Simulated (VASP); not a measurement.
# LaSi3Rh (I4mm) in VASP: single point with PBEsol

Aim: the single point of LaSi3Rh with PBEsol.

Program: VASP 6.6.1. These are calculated values, not measurements. Logs are shortened: lines on timing, memory, paths and dates and some standing lists are left out, and cuts for length are marked.

**1. The cell of the first run**

The structure is tetragonal, space group I4mm (No. 107). Conventional cell: a = 4.269 Å, b = 4.269 Å, c = 9.836 Å, α = 90.00°, β = 90.00°, γ = 90.00°. La (site symmetry 4mm) has 13 Si at 3.14 to 4.07 Å and 5 Rh at 3.38 to 3.39 Å within 4.1 Å. Si (site symmetry 4mm) has 1 Rh at 2.38 Å and 4 Si at 2.60 Å and 4 La at 3.14 Å within 3.2 Å. Within 3.2 Å of Si (site symmetry 2mm) lie 2 Rh at 2.38 Å and 6 Si at 2.60 to 3.02 Å and 2 La at 3.17 Å. Rh (site symmetry 4mm) has 5 Si at 2.38 Å within 3.1 Å.

**2. Single point, PBEsol**

Input file INCAR:

```
  PREC = Accurate
  ENCUT = 500
  EDIFF = 1E-6
  ISMEAR = 0
  SIGMA = 0.1
  LREAL = F
  LASPH = T
  NELM = 200
  ALGO = Normal
  ISIF = 2
  LWAVE = F
  LCHARG = F
  GGA = PS
  NBANDS = 27
  GGA_COMPAT = F
  LMAXMIX = 6
```

Input file KPOINTS:

```
regular mesh
0
Gamma
  12 12 12
```

Input file POSCAR:

```
LaSi3Rh
1.0
   -2.1347000000      2.1347000000      4.9178500000
    2.1347000000     -2.1347000000      4.9178500000
    2.1347000000      2.1347000000     -4.9178500000
La Si Rh
1 3 1
Direct
    0.9992937212      0.9992937212      0.0000000000
    0.4126830694      0.4126830694      0.0000000000
    0.2616599414      0.7616599414      0.5000000000
    0.7616599414      0.2616599414      0.5000000000
    0.6547023166      0.6547023166      0.0000000000
```

Potentials or basis: VASP PAW PBE potentials, release 64 (La, Si, Rh_pv).

Run with:

```bash
$ cat potpaw_PBE.64/La/POTCAR potpaw_PBE.64/Si/POTCAR potpaw_PBE.64/Rh_pv/POTCAR > POTCAR
$ mpirun -np 1 vasp_std > vasp.out
```

OUTCAR:

```text
PREC = Accurate
   ENCUT = 500
   EDIFF = 1E-6
   ISMEAR = 0
   LREAL = F
   LASPH = T
   NELM = 200
   ISIF = 2
   GGA = PS

 ion  position               nearest neighbor table
   1  0.999  0.999  0.000-   2 3.14   2 3.14   2 3.14   2 3.14   4 3.17   4 3.17   3 3.17   3 3.17
                             4 3.35   3 3.35   4 3.35   3 3.35   5 3.38   5 3.38   5 3.38   5 3.38
   2  0.413  0.413  0.000-   5 2.38   4 2.60   3 2.60   3 2.60   4 2.60   1 3.14   1 3.14   1 3.14
                             1 3.14
   3  0.262  0.762  0.500-   5 2.38   5 2.38   2 2.60   2 2.60   4 3.02   4 3.02   4 3.02   4 3.02
                             1 3.17   1 3.17   1 3.35   1 3.35
   4  0.762  0.262  0.500-   5 2.38   5 2.38   2 2.60   2 2.60   3 3.02   3 3.02   3 3.02   3 3.02
                             1 3.17   1 3.17   1 3.35   1 3.35
   5  0.655  0.655  0.000-   3 2.38   4 2.38   3 2.38   4 2.38   2 2.38   1 3.38   1 3.38   1 3.38
                             1 3.38   1 3.39

  LATTYP: Found a body centered tetragonal cell.
 ALAT       =     4.2694000000
 C/A-ratio  =     2.3037663372

  Lattice vectors:

 A1 = (  -2.1347000000,   2.1347000000,   4.9178500000)
 A2 = (   2.1347000000,  -2.1347000000,   4.9178500000)
 A3 = (   2.1347000000,   2.1347000000,  -4.9178500000)

Analysis of symmetry for initial positions (statically):
=====================================================================
 Subroutine PRICEL returns:
 Original cell was already a primitive cell.

 Routine SETGRP: Setting up the symmetry group for a
 body centered tetragonal supercell.

 Subroutine GETGRP returns: Found  8 space group operations
 (whereof  8 operations were pure point group operations)
 out of a pool of 16 trial point group operations.

The static configuration has the point symmetry C_4v.

Analysis of symmetry for dynamics (positions and initial velocities):
=====================================================================
 Subroutine PRICEL returns:
 Original cell was already a primitive cell.

 Routine SETGRP: Setting up the symmetry group for a
 body centered tetragonal supercell.

 Subroutine GETGRP returns: Found  8 space group operations
 (whereof  8 operations were pure point group operations)
 out of a pool of 16 trial point group operations.

The dynamic configuration has the point symmetry C_4v.

 Subroutine INISYM returns: Found  8 space group operations
 (whereof  8 operations are pure point group operations),
 and found     1 'primitive' translations

----------------------------------------------------------------------------------------

                                     Primitive cell

  volume of cell :      89.6415

  direct lattice vectors                    reciprocal lattice vectors
    -2.134700000  2.134700000  4.917850000     0.000000000  0.234224950  0.101670445
     2.134700000 -2.134700000  4.917850000     0.234224950  0.000000000  0.101670445
     2.134700000  2.134700000 -4.917850000     0.234224950  0.234224950  0.000000000

  length of vectors
     5.770540426  5.770540426  5.770540426     0.255339395  0.255339395  0.331244100

  position of ions in fractional coordinates (direct lattice)
     0.999293721  0.999293721  0.000000000
     0.412683069  0.412683069  0.000000000
     0.261659941  0.761659941  0.500000000
     0.761659941  0.261659941  0.500000000
     0.654702317  0.654702317  0.000000000

  ion indices of the primitive-cell ions
   primitive index   ion index
                 1           1
                 2           2
                 3           3
                 4           4
                 5           5

----------------------------------------------------------------------------------------

 KPOINTS: regular mesh

Automatic generation of k-mesh.
 Grid dimensions read from file:
 generate k-points for:   12   12   12

 Generating k-lattice:

  Cartesian coordinates                     Fractional coordinates (reciprocal lattice)
     0.000000000  0.019518746  0.008472537     0.083333333 -0.000000000  0.000000000
     0.019518746  0.000000000  0.008472537    -0.000000000  0.083333333  0.000000000
     0.019518746  0.019518746  0.000000000     0.000000000  0.000000000  0.083333333

  Length of vectors
     0.021278283  0.021278283  0.027603675

  Shift w.r.t. Gamma in fractional coordinates (k-lattice)
     0.000000000  0.000000000  0.000000000

 Subroutine IBZKPT returns following result:
 ===========================================

 Found    163 irreducible k-points:

 Following reciprocal coordinates:
            Coordinates               Weight
  0.000000  0.000000  0.000000      1.000000
  0.083333  0.000000  0.000000      8.000000
  0.166667  0.000000  0.000000      8.000000
  0.250000  0.000000 -0.000000      8.000000
  0.333333  0.000000 -0.000000      8.000000
  0.416667 -0.000000  0.000000      8.000000
[... 16 lines left out ...]
  0.500000  0.166667  0.000000     16.000000
 -0.416667  0.166667 -0.000000     16.000000
 [... further k-points ...]
   k-points           NKPTS =    163   k-points in BZ     NKDIM =    163   number of bands    NBANDS=     27
   number of dos      NEDOS =    301   number of ions     NIONS =      5
   total plane-waves  NPLWV =  74088
   dimension x,y,z NGX =    42 NGY =   42 NGZ =   42
   dimension x,y,z NGXF=    84 NGYF=   84 NGZF=   84
   ions per type =               1   3   1
   NGX,Y,Z   is equivalent  to a cutoff of  12.10, 12.10, 12.10 a.u.
   NGXF,Y,Z  is equivalent  to a cutoff of  24.20, 24.20, 24.20 a.u.
 SYSTEM =  unknown system
   PREC   = accura    normal or accurate (medium, high low for compatibility)
   ISTART =      0    job   : 0-new  1-cont  2-samecut
   ICHARG =      2    charge: 1-file 2-atom 10-const
   ISPIN  =      1    spin polarized calculation?
   LNONCOLLINEAR =      F non collinear calculations
   LSORBIT =      F    spin-orbit coupling
   LASPH  =      T    aspherical Exc in radial PAW
   ENCUT  =  500.0 eV  36.75 Ry    6.06 a.u.  10.52 10.52 10.52*2*pi/ulx,y,z
   NELM   =    200;   NELMIN=  2; NELMDL= -5     # of ELM steps
   EDIFF  = 0.1E-05   stopping-criterion for ELM
   LREAL  =      F    real-space projection
   EDIFFG = 0.1E-04   stopping-criterion for IOM
   NSW    =      0    number of steps for IOM
   IBRION =     -1    ionic relax: 0-MD 1-quasi-New 2-CG
   NFREE  =      0    steps in history (QN), initial steepest desc. (CG)
   ISIF   =      2    stress and relaxation
   ISYM   =      2    0-nonsym 1-usesym 2-fastsym
   POTIM  = 0.5000    time-step for ionic-motion
   TEBEG  =    0.0;   TEEND  =   0.0 temperature during run
   PSTRESS=    0.0 pullay stress
   NELECT =      38.0000    total number of electrons
   NUPDOWN=      -1.0000    fix difference up-down
   EMIN   =  10.00;   EMAX   =-10.00  energy-range for DOS
   EFERMI =   0.00;   METHOD = LEGACY
   ISMEAR =     0;   SIGMA  =   0.10  broadening in eV -4-tet -1-fermi 0-gaus
   EFERMI_NEDOS =   21; number of points for ismear=-14 and -15
   IALGO  =     38    algorithm
   IMIX   =      4    mixing-type and parameters
     AMIX     =   0.40;   BMIX     =  1.00
     AMIX_MAG =   1.60;   BMIX_MAG =  1.00
  volume/ion in A,a.u.               =      17.93       120.99
  Fermi-wavevector in a.u.,A,eV,Ry     =   1.229796  2.323977 20.577423  1.512398
  Thomas-Fermi vector in A             =   2.364669
   LORBIT       =      0    0 simple, 1 ext, 2 COOP (PROOUT), +10 PAW based schemes
   GGA     = PS    functional components
   LHFCALC =     F    Hartree Fock is set to
   AEXX    =    0.0000 exact exchange contribution
   IVDW    =     0    specifies the selected vdW correction
   LEPSILON=     F    determine dielectric tensor
   LRPA    =     F    only Hartree local field effects (RPA)
 non-spin polarized calculation
 Gauss-broadening in eV      SIGMA  =   0.10
  energy-cutoff  :      500.00
  volume of cell :       89.64
 maximum number of plane-waves:      2296
   NGX = 21   NGY = 21   NGZ = 21

 number of electron      37.9999996 magnetization

 Free energy of the ion-electron system (eV)
  ---------------------------------------------------
  ext. energy  EPLUGINS =         0.00000000
  ---------------------------------------------------
  free energy    TOTEN  =       -35.28287729 eV

  energy without entropy =      -35.27298256  energy(sigma->0) =      -35.27792992

 E-fermi :   9.7216     XC(G=0): -11.3018

 val. band max:        9.7209804973   @ k =  -0.0833   0.4167   0.0833
 cond. band min:       9.7268392546   @ k =   0.5000   0.0000  -0.0000
 fundamental gap:      0.0058587573
 Fermi energy:         9.7215553421

 k-point     1 :       0.0000    0.0000    0.0000
  band No.  band energies     occupation
      1     -36.8987      2.00000
      2     -36.8987      2.00000
      3     -36.8762      2.00000
      4     -22.5453      2.00000
      5      -6.5351      2.00000
      6      -6.2730      2.00000
[... 19 lines left out ...]
     26      12.4055      0.00000
     27      12.5047      0.00000

 k-point     2 :       0.0833    0.0000    0.0000
  band No.  band energies     occupation
      1     -36.8989      2.00000
      2     -36.8987      2.00000
      3     -36.8761      2.00000
      4     -22.5440      2.00000
      5      -6.5356      2.00000
      6      -6.3041      2.00000
[... 19 lines left out ...]
     26      12.4137      0.00000
     27      12.5108      0.00000

 k-point     3 :       0.1667    0.0000    0.0000
  band No.  band energies     occupation
      1     -36.8993      2.00000
      2     -36.8987      2.00000
      3     -36.8761      2.00000
      4     -22.5406      2.00000
      5      -6.5385      2.00000
      6      -6.3840      2.00000
[... 594 lines left out ...]
      1     -36.9009      2.00000
      2     -36.8992      2.00000
      3     -36.8758      2.00000
      4     -22.5223      2.00000
      5      -6.6765      2.00000
      6      -6.5002      2.00000
[... 19 lines left out ...]
     26      12.3760      0.00000
     27      12.4611      0.00000

 k-point    24 :      -0.4167    0.1667   -0.0000
  band No.  band energies     occupation
      1     -36.9008      2.00000
      2     -36.8992      2.00000
      3     -36.8759      2.00000
      4     -22.5236      2.00000
      5      -6.6522      2.00000
      6      -6.4936      2.00000
[... 19 lines left out ...]
     26      12.3795      0.00000
     27      12.4851      0.00000

 [... further k-points ...]

------------------------ aborting loop because EDIFF is reached ----------------------------------------

  FORCE on cell =-STRESS in cart. coord.  units (eV):
  Direction    XX          YY          ZZ          XY          YZ          ZX
  --------------------------------------------------------------------------------------
  -------------------------------------------------------------------------------------
  Total       -1.2566855     -1.2566855     -1.0882540      0.0000000     -0.0000000      0.0000000
  in kB      -22.4609554    -22.4609554    -19.4505496      0.0000000     -0.0000000      0.0000000
  external PRESSURE =     -21.4574868 kB  Pullay stress =       0.0000000 kB

 VOLUME and BASIS-vectors are now :
 -----------------------------------------------------------------------------
  energy-cutoff  :      500.00
  volume of cell :       89.64
      direct lattice vectors                 reciprocal lattice vectors
    -2.134700000  2.134700000  4.917850000     0.000000000  0.234224950  0.101670445
     2.134700000 -2.134700000  4.917850000     0.234224950  0.000000000  0.101670445
     2.134700000  2.134700000 -4.917850000     0.234224950  0.234224950  0.000000000

 POSITION                                       TOTAL-FORCE (eV/Angst)
 -----------------------------------------------------------------------------------
      0.00000      0.00000      9.82875         0.000000      0.000000      0.001920
      0.00000      0.00000      4.05903         0.000000      0.000000     -0.002238
      2.13470      0.00000      2.57361         0.000000     -0.000000      0.006510
      0.00000      2.13470      2.57361        -0.000000      0.000000      0.006510
      0.00000      0.00000      6.43946        -0.000000     -0.000000     -0.012703
 -----------------------------------------------------------------------------------
    total drift:                               -0.000000     -0.000000      0.000236

  FREE ENERGIE OF THE ION-ELECTRON SYSTEM (eV)
  ---------------------------------------------------
  free  energy   TOTEN  =       -35.2828772880 eV

  energy  without entropy=      -35.2729825609  energy(sigma->0) =      -35.27792992
```

Wall time 37 min (1 thread of Intel Xeon 8259CL, shared host); peak memory 0.58 GiB.

What came out:

```
Free energy            : -35.2829 eV
Pressure               : -2.1 GPa
Largest force          : 0.013 eV/Å
Band gap on the k mesh : zero (bands 19 and 20 overlap by 1.71 eV)
```

Forces in eV/Å, atoms in the order of the input:
```
La   0.000  0.000  0.002
Si   0.000  0.000 -0.002
Si   0.000  0.000  0.007
Si   0.000  0.000  0.007
Rh   0.000  0.000 -0.013
```

Caveat: the PAW data sets were made with another functional, which shifts forces and pressure a little; spin-orbit coupling is left out, which moves the levels of the heavy elements.
